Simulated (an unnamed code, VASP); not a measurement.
# AgBr: VASP beside the unnamed code

Wanted: the spread between two codes on one cell, functional and k mesh. The cell is taken from a series of runs on this material, whose earlier steps may have relaxed, scaled, displaced or heated it; both programs get it as it stands.

Calculated with the unnamed code; plane waves, with VASP 6.6.1 beside it; PBE.

**1. The starting structure**

The structure is cubic, space group Fm-3m (No. 225). The conventional cell has a = 5.843 Å, b = 5.843 Å, c = 5.843 Å, α = 90.00°, β = 90.00°, γ = 90.00°. Nearest to Ag lie 6 Br at 2.92 Å. Nearest to Br lie 6 Ag at 2.92 Å. Farther neighbours and most contacts between anions are not listed.

**2. VASP: relaxation of cell and atoms, PBE**

The relaxed volume is the usual yardstick between codes: in a stiff, nearly cubic crystal its relative difference is about their pressure difference at one cell divided by the bulk modulus.

Lines of VASP's logs that name or quote its potential files are left out.

INCAR

```
SYSTEM = AgBr
PREC = Accurate ; ENCUT = 600
EDIFF = 1E-6 ; ISMEAR = 0
SIGMA = 0.01 ; LREAL = .FALSE.
LASPH = .TRUE. ; NELM = 100
ALGO = Normal ; ISIF = 3
LWAVE = .FALSE. ; LCHARG = .FALSE.
GGA = PE ; IBRION = 2
NSW = 80 ; EDIFFG = -0.001
```

POSCAR

```
AgBr
1.0
    0.0000000000      2.9216611105      2.9216611105
    2.9216611105      0.0000000000      2.9216611105
    2.9216611105      2.9216611105      0.0000000000
Ag Br
1 1
Direct
    0.0000000000      0.0000000000      0.0000000000
    0.5000000000      0.5000000000      0.5000000000
```

KPOINTS

```
regular mesh
0
G
  8 8 8
  0 0 0
```

PAW data sets: Ag and Br (PBE family, release 64).

Run with:

```
$ mpirun -np 1 vasp_std > vasp.out
```

Numbers of over 12 decimals in the logs are rounded to 6 here.

Output:

```text
[banner, memory and clock lines left out]
POSCAR found type information on POSCAR AgBr
 POSCAR found :  2 types and       2 ions
 LDA part: xc-table for (Slater+PW92), standard interpolation
 POSCAR, INCAR and KPOINTS ok, starting setup
 FFT: planning ... GRIDC
 FFT: planning ... GRID_SOFT
 FFT: planning ... GRID
 WAVECAR not read
 entering main loop
N       E                     dE             d eps       ncg     rms          rms(c)
DAV:   1     0.110129314415E+03    0.11013E+03   -0.92434E+03   754   0.137E+03
DAV:   2    -0.153059490586E+00   -0.11028E+03   -0.10371E+03   879   0.261E+02
DAV:   3    -0.508825809369E+01   -0.49352E+01   -0.49144E+01   884   0.578E+01
DAV:   4    -0.512179941508E+01   -0.33541E-01   -0.33538E-01   809   0.536E+00
DAV:   5    -0.512209880044E+01   -0.29939E-03   -0.29938E-03   889   0.498E-01    0.515E+00
DAV:   6    -0.500365153570E+01    0.11845E+00   -0.24276E-01   800   0.735E+00    0.340E+00
DAV:   7    -0.499984160138E+01    0.38099E-02   -0.75045E-02   759   0.213E+00    0.146E+00
DAV:   8    -0.499986157144E+01   -0.19970E-04   -0.48331E-03   794   0.875E-01    0.279E-01
DAV:   9    -0.499991323528E+01   -0.51664E-04   -0.71850E-04   829   0.358E-01    0.355E-02
DAV:  10    -0.499994168749E+01   -0.28452E-04   -0.62059E-05   784   0.120E-01    0.211E-02
DAV:  11    -0.499994803455E+01   -0.63471E-05   -0.15337E-05   789   0.369E-02    0.741E-03
DAV:  12    -0.499994739505E+01    0.63950E-06   -0.14958E-06   608   0.159E-02
   1 F= -.49999474E+01 E0= -.49999474E+01  d E =-.499995E+01
[...]
2 F= -.49999893E+01 E0= -.49999893E+01  d E =-.418939E-04
[...]
3 F= -.49999900E+01 E0= -.49999900E+01  d E =-.425753E-04
       N       E                     dE             d eps       ncg     rms          rms(c)
DAV:   1    -0.500002782385E+01   -0.37418E-04   -0.68939E-04   754   0.302E-01    0.403E-02
DAV:   2    -0.499999216415E+01    0.35660E-04   -0.10078E-04   754   0.135E-01    0.133E-02
DAV:   3    -0.499999008406E+01    0.20801E-05   -0.77202E-06   769   0.231E-02    0.946E-03
DAV:   4    -0.499999053390E+01   -0.44984E-06   -0.49479E-07   397   0.831E-03
   4 F= -.49999905E+01 E0= -.49999905E+01  d E =-.431389E-04
[... lines that VASP prints between these steps are left out, but for these:]
 ZBRENT: increasing intervall
 reached required accuracy - stopping structural energy minimisation
```

From OUTCAR (step 2):

```text
 ion  position               nearest neighbor table
   1  0.000  0.000  0.000-   2 2.92   2 2.92   2 2.92   2 2.92   2 2.92   2 2.92
   2  0.500  0.500  0.500-   1 2.92   1 2.92   1 2.92   1 2.92   1 2.92   1 2.92

----------------------------------------------------------------------------------------

  volume of cell :      49.8792

  direct lattice vectors                    reciprocal lattice vectors
     0.000000000  2.921661111  2.921661111    -0.171135522  0.171135522  0.171135522
     2.921661111  0.000000000  2.921661111     0.171135522 -0.171135522  0.171135522
     2.921661111  2.921661111  0.000000000     0.171135522  0.171135522 -0.171135522

 Following reciprocal coordinates:
            Coordinates               Weight
  0.000000  0.000000  0.000000      1.000000
  0.125000  0.000000  0.000000      8.000000
  0.250000  0.000000  0.000000      8.000000
  0.375000  0.000000  0.000000      8.000000
  0.500000  0.000000  0.000000      4.000000
  0.125000  0.125000  0.000000      6.000000
  0.250000  0.125000  0.000000     24.000000
  0.375000  0.125000  0.000000     24.000000
  0.500000  0.125000  0.000000     24.000000
 -0.375000  0.125000  0.000000     24.000000
 -0.250000  0.125000  0.000000     24.000000
 -0.125000  0.125000  0.000000     12.000000
  0.250000  0.250000  0.000000      6.000000
  0.375000  0.250000  0.000000     24.000000
  0.500000  0.250000  0.000000     24.000000
 -0.375000  0.250000  0.000000     24.000000
 -0.250000  0.250000  0.000000     12.000000
  0.375000  0.375000  0.000000      6.000000
  0.500000  0.375000  0.000000     24.000000
 -0.375000  0.375000  0.000000     12.000000
  0.500000  0.500000  0.000000      3.000000
  0.375000  0.250000  0.125000     24.000000
  0.500000  0.250000  0.125000     48.000000
 -0.375000  0.250000  0.125000     24.000000
 [... further k-points ...]
   k-points           NKPTS =     29   k-points in BZ     NKDIM =     29   number of bands    NBANDS=     13
[...]
2      -1.6205      2.00000
      3      -0.8147      2.00000
      4      -0.6972      2.00000
      5       0.6584      2.00000
      6       0.6793      2.00000
      7       0.9871      2.00000
      8       2.2815      2.00000
      9       2.9712      2.00000
     10       7.4138      0.00000
     11       8.4478      0.00000
     12      10.1922      0.00000
     13      10.6225      0.00000

 k-point    11 :      -0.2500    0.1250    0.0000
  band No.  band energies     occupation
      1     -11.4880      2.00000
      2      -1.1923      2.00000
      3      -0.6648      2.00000
      4      -0.3103      2.00000
      5       0.5661      2.00000
      6       0.6279      2.00000
      7       0.9718      2.00000
      8       1.7855      2.00000
      9       2.8288      2.00000
     10       6.6817      0.00000
     11       9.4250      0.00000
     12      10.6671      0.00000
     13      10.7072      0.00000

 k-point    12 :      -0.1250    0.1250    0.0000
  band No.  band energies     occupation
      1     -11.6188      2.00000
      2      -0.5445      2.00000
      3      -0.3460      2.00000
      4       0.1044      2.00000
      5       0.4852      2.00000
      6       0.5429      2.00000
      7       1.0573      2.00000
      8       1.3703      2.00000
      9       2.3281      2.00000
     10       5.4618      0.00000
     11      10.9662      0.00000
     12      11.1032      0.00000
     13      11.8127      0.00000

 k-point    13 :       0.2500    0.2500    0.0000
  band No.  band energies     occupation
      1     -11.5246      2.00000
      2      -1.1032      2.00000
      3       0.2089      2.00000
      4       0.2089      2.00000
      5       0.3051      2.00000
      6       0.4942      2.00000
      7       1.2978      2.00000
      8       1.2978      2.00000
      9       1.4806      2.00000
     10       6.2078      0.00000
     11       9.7060      0.00000
     12      10.9227      0.00000
     13      12.4560      0.00000

 [... further k-points ...]

------------------------ aborting loop because EDIFF is reached ----------------------------------------

  FORCE on cell =-STRESS in cart. coord.  units (eV):
  Direction    XX          YY          ZZ          XY          YZ          ZX
  --------------------------------------------------------------------------------------
  augment    86.24537    86.24537    86.24537    -0.00000    -0.00000    -0.00000
  -------------------------------------------------------------------------------------
  Total       -0.0010092     -0.0010092     -0.0010092      0.0000000     -0.0000000      0.0000000
  in kB       -0.0325082     -0.0325082     -0.0325082      0.0000000     -0.0000000      0.0000000
  external PRESSURE =      -0.0325082 kB  Pullay stress =       0.0000000 kB

 VOLUME and BASIS-vectors are now :
 -----------------------------------------------------------------------------
  energy-cutoff  :      600.00
  volume of cell :       49.74
      direct lattice vectors                 reciprocal lattice vectors
    -0.000000000  2.918896305  2.918896305    -0.171297623  0.171297623  0.171297623
     2.918896305  0.000000000  2.918896305     0.171297623 -0.171297623  0.171297623
     2.918896305  2.918896305  0.000000000     0.171297623  0.171297623 -0.171297623

 POSITION                                       TOTAL-FORCE (eV/Angst)
 -----------------------------------------------------------------------------------
      2.91890      2.91890      0.00000         0.000000      0.000000      0.000000
      2.91890      2.91890      2.91890         0.000000     -0.000000     -0.000000
 -----------------------------------------------------------------------------------
    total drift:                                0.000000      0.000000      0.000000

  FREE ENERGIE OF THE ION-ELECTRON SYSTEM (eV)
  ---------------------------------------------------
  free  energy   TOTEN  =        -4.9999905339 eV

  energy  without entropy=       -4.9999905339  energy(sigma->0) =       -4.99999053

 reached required accuracy - stopping structural energy minimisation

[... 11 further parts left out ...]
```

**3. The unnamed code: relaxation of cell and atoms, PBE**

The unnamed code runs on its default PAW (the set named soft_2) files.

The same cell, functional and mesh now go to the unnamed code, which takes its cutoff from its data sets.

input.yaml

```yaml
crystal:
  lattice:
    - [0.0, 2.9216611105, 2.9216611105]
    - [2.9216611105, 0.0, 2.9216611105]
    - [2.9216611105, 2.9216611105, 0.0]
  atoms:
    - { symbol: Ag, position: [0.0, 0.0, 0.0] }
    - { symbol: Br, position: [0.5, 0.5, 0.5] }
kpoints:
  mp_grid: { grid: [8, 8, 8] }
hamiltonian:
  xc: pbe
scf:
  occupations: { method: fixed }
output:
  forces: true
  stress: true
  eigenvalues: true
relax:
  adjacent_minimum: "off"
  f_tol: 0.001
  max_steps: 60
  cell: { stress_tol: 0.01 }
```

Run with:

```
$ dft run input.yaml --threads 4 --pin off --max-ram 16384MiB --backend cpu --events-out ev --progress --plain --runs-dir out
```

Output:

```text
Engine: dft, x86_64-unknown-linux-gnu
Pseudopotentials: kind: paw
Pseudopotential: Ag, paw, valence charge 19, recommended cutoff 420 eV (normal), Ag.paw
Pseudopotential: Br, paw, valence charge 7, recommended cutoff 420 eV (normal), Br.paw
Functional definition: PBE
  parameter kappa = 0.804
  parameter beta = 0.066725
  exchange = pbe_x(kappa = kappa, mu = beta*pi^2/3)
  correlation = pbe_c(beta = beta)
Crystal: 2 atoms, lattice volume = 49.879 Å³
Basis set: ecut = 420 eV, 941 PW (Γ), exchange–correlation on 60×60×60 points (8 copies of the dense FFT grid, shifted against one another)
Bands: 17, of which v1, the nominal top of the filled ones, is band 13 counted from 1 (12 counted from 0)
Symmetry: 48 space group operations
Space group: Fm-3m (ITA 225), of the structure as read, at distance tolerance 3.7e-5 Å
k-points: 29 of 512
Non-local potential: Ag, projectors of the file, l = 0: 3, l = 1: 2, l = 2: 2, l = 3: 1
Non-local potential: Br, projectors of the file, l = 0: 2, l = 1: 2, l = 2: 2
PAW form: soft (Blöchl's): semilocal exchange-correlation on the pseudo side does not see the compensation charge
PAW one-centre angular grid: Ag, 590 points (default); XC on 64 Gauss nodes
PAW one-centre angular grid: Br, 110 points (default); XC on 64 Gauss nodes
Initial density: superposition of atomic densities (neutral atoms: chi_scale 0, normalization atom), corrected by the library's trained network
Initial wavefunctions: pseudopotential atomic-orbital guess
Functional: x = pbe(κ = 0.804, μ = 0.219515), c = pbe(β = 0.066725)
SCF iter   1: F=—  HF=-10374.364594 eV  |F-HF|=—  |Δ(HF+E_count)|=         —  Δρ=3.07e-4  dr2=3.79e-5  ethr=1.77e-3  ⟨swp⟩=5.0  Hψ=2038  notcnv=0  defer=52
preconditioner: auto → none  [insulator: Δε(μ)=0.687 eV  Ē_g=10.364 eV  n_scr=14 (ndim 8)  ℏωp=22.3 eV  f_vac=0.028  ε∞_Penn≈5.6]
SCF iter   2: F=—  HF=-10374.366208 eV  |F-HF|=—  |Δ(HF+E_count)|=   1.61e-3  Δρ=2.51e-4  dr2=1.83e-5  ethr=1.46e-7  ⟨swp⟩=4.1  Hψ=1581  notcnv=0  defer=58
SCF iter   3: F=—  HF=-10374.366222 eV  |F-HF|=—  |Δ(HF+E_count)|=   1.47e-5  Δρ=9.47e-5  dr2=2.35e-6  ethr=7.03e-8  ⟨swp⟩=2.0  Hψ=838  notcnv=0  defer=58
SCF iter   4: F=—  HF=-10374.366230 eV  |F-HF|=—  |Δ(HF+E_count)|=   7.39e-6  Δρ=4.29e-5  dr2=5.11e-7  ethr=9.03e-9  ⟨swp⟩=2.0  Hψ=712  notcnv=0  defer=58
iter 5 did not close the SCF: its close was put off for the readings that it lacked (scf_convergence_deferred on its scf_iter line)
SCF iter   5: F=-10374.366232 eV  HF=-10374.366232 eV  |F-HF|=9.06e-8  |Δ(HF+E_count)|=   2.15e-6  Δρ=1.17e-5  dr2=4.55e-8  ethr=1.97e-9  ⟨swp⟩=2.0  Hψ=754  notcnv=0  defer=57
SCF iter   6: F=-10374.366232 eV  HF=-10374.366232 eV  |F-HF|=1.98e-9  |Δ(HF+E_count)|=   1.16e-7  Δρ=3.62e-6  dr2=4.52e-9  ethr=1.75e-10  ⟨swp⟩=6.2  Hψ=2378  notcnv=0
SCF 1 converged in 6 iterations: F = -10374.366232 eV  dr2 = 4.52e-9
  greatest PAW one-centre occupation: 1.000 electrons in one spin orbital (limit 2), on the Ag atom at site 0 (counted from 0), in its partial waves of l = 0
relax step   1: F+E_penalty+E_count = -10374.36623197 eV  Δ(F+E_penalty+E_count) = +0.000e0 eV  max|allowed force component| = 2.827e-30 eV/Å  Δτ_max = 0.0000 Å  P = -0.047 GPa  Ω = 49.879 Å³  (6 SCF iters, dr2 threshold 1.00e-7 eV, accepted)
[...]
relax step   2: F+E_penalty+E_count = -10374.36625529 eV  Δ(F+E_penalty+E_count) = -2.332e-5 eV  max|allowed force component| = 2.564e-30 eV/Å  Δτ_max = 0.0000 Å  P = +0.002 GPa  Ω = 49.816 Å³  energy of the carried Pulay correction = +1.429e-5 eV  (4 SCF iters, dr2 threshold 5.55e-9 eV, accepted)
[...]
relax step   3: F+E_penalty+E_count = -10374.36623811 eV  Δ(F+E_penalty+E_count) = +1.718e-5 eV  max|allowed force component| = 4.092e-30 eV/Å  Δτ_max = 0.0000 Å  P = +0.002 GPa  Ω = 49.816 Å³  stress off target by 1.98e-3 GPa  SCF on the basis re-selected at this cell (its energy is not comparable with the rows above)  (5 SCF iters)
basis re-selected at this cell: Δ(F+E_penalty+E_count) = +1.718e-5 eV, ΔP = +0.000 GPa vs the last step (what re-selecting the basis moved, of the pressure what is left beyond the Pulay correction that the steps carried, after the strain that the cell walked since its last selection, with what the two solves' SCF thresholds leave and, on support functions, any second-order correction that the steps lacked; it is no m [...]
SCF converged after 5 iterations
Free energy (F): -10374.366238 eV
Harris-Foulkes:  -10374.366238 eV  (|F-HF|=0.00e0)
Internal energy: -10374.366238 eV  (E = F + TS)
E sigma→0 (E₀):  -10374.366238 eV
Fermi energy:    7.352822 eV
--- Per-component energies (eV) ---
  E_band       = -378.523573
  E_kinetic    = 660.787274
  E_local      = -3401.327157  (includes V_loc(G=0)·N_el)
  E_nonlocal   = 153.923252
  E_hartree    = 1485.901711
  E_xc         = -447.009980
  E_vxc        = -335.318717  (∫ρ·V_xc dr)
  E_paw        = -6152.166157  (= ΣΔE_a)
  E_vpaw       = -428.391960  (= ΣTr[D̂ρ^β])
  E_aug_tail   = 0.000310  (compensation charges beyond the density's cutoff)
  E_ewald      = -2674.475491
  E_smearing   = -0.000000  (= −TS)
  E_closure    = -0.000000  (closes the sum)
  Σ components = -10374.366238   (vs F -10374.366238, Δ=0.00e0)
--- Forces (eV/Å), atoms counted from 1 ---
  atom   1  Ag    -0.00000000     0.00000000    -0.00000000
  atom   2  Br     0.00000000    -0.00000000     0.00000000
  max |Σ_I F_I| component: 6.54e-30 eV/Å
--- Stress (GPa, compression-positive) ---
        0.001979      -0.000000      -0.000000
       -0.000000       0.001979      -0.000000
       -0.000000      -0.000000       0.001979
  P = ⅓ Tr σ = 0.0020 GPa (0.020 kbar)
--- Band table (eV; the first three rows and the last of 29) ---
  k-point 0: bands = [... 9 lower, 4.7664, 5.6029, 5.6029, 5.6029, 8.0411, 17.2899, 17.2899, 17.2899]
  k-point 1: bands = [... 9 lower, 4.8041, 5.2541, 6.0246, 6.0246, 8.8509, 15.9681, 16.8916, 16.8916]
  k-point 2: bands = [... 9 lower, 4.8973, 5.2096, 6.6578, 6.6578, 10.1766, 14.5103, 15.6041, 15.6041]
  k-point 28: bands = [... 9 lower, 5.1266, 5.2328, 5.2328, 5.9625, 11.0675, 14.4861, 15.0188, 15.0188]
--- Relaxed structure (2 steps of the walk, 2 accepted, 1 SCFs on fresh bases) ---
  F+E_penalty+E_count = -10374.36623811 eV   max|allowed force component| = 4.092e-30 eV/Å   (the final SCF, on the basis selected at the relaxed cell)
  cell:  # Å, volume = 49.8157 Å³
    - [0, 2.920420, 2.920420]
    - [2.920420, 0, 2.920420]
    - [2.920420, 2.920420, 0]
  atoms:
    - { symbol: Ag, position: [0, 0, 0] }
    - { symbol: Br, position: [0.5, 0.5, 0.5] }
```

The job ended after 1.5 s (4 threads of Intel Xeon Platinum 8488C (Sapphire Rapids), shared host; peak memory 0.4 GiB).

In the SCF lines HF is the Harris–Foulkes energy and dr2 the Hartree energy of the density residual, in eV; the loop may stop once dr2 is under the threshold and the program's other checks hold. Hψ counts applications of the Hamiltonian.

**4. Comparison**

Known differences besides the potentials themselves: fixed occupations in the unnamed code, narrow Gaussian smearing in VASP; the data sets hold 26 valence electrons in the unnamed code (on its default PAW (the set named soft_2) files) and 18 in VASP; the cutoff is 420 eV in the unnamed code and 600 eV in VASP; the unnamed code adds a Pulay correction to the stress that steers its cell, VASP none. Total energies have different zeros and are not compared.

Compared:

```tsv
quantity	unnamed code	VASP	difference
volume (Å³)	49.82	49.74	+0.16 %
edge a after relaxation, in the typed setting (Å)	4.130	4.128	+0.05 %
```

**5. Results**

* difference in volume (relaxation of cell and atoms, PBE): 0.16 %

What this shows: The difference in volume is 0.16 % (relaxation of cell and atoms, PBE), within the 1.2 % picked in this series as the mark of a large difference, as far as the stopping tolerances let one tell. The data sets hold unlike numbers of valence electrons (26 in the unnamed code and 18 in VASP), so part of the differences may come from the potentials. Such differences can come from data sets, numerical settings and the points named under the comparisons, not from the functional's error against experiment.

[Lines on the potential files, build, host, timing and source positions are cut from VASP's logs without a mark.]

[Logs are printed without paths, hosts, clocks, repeated set-up lines and the standing remarks that a program may print on its own settings, such as how far it seeks lower states.]

[Hosts, paths, dates, database ids (printed as entryN), source tags and the programs' standing remarks are cut or masked in the printed files.]

[VASP runs that did not converge can be left out without a line of their own.]
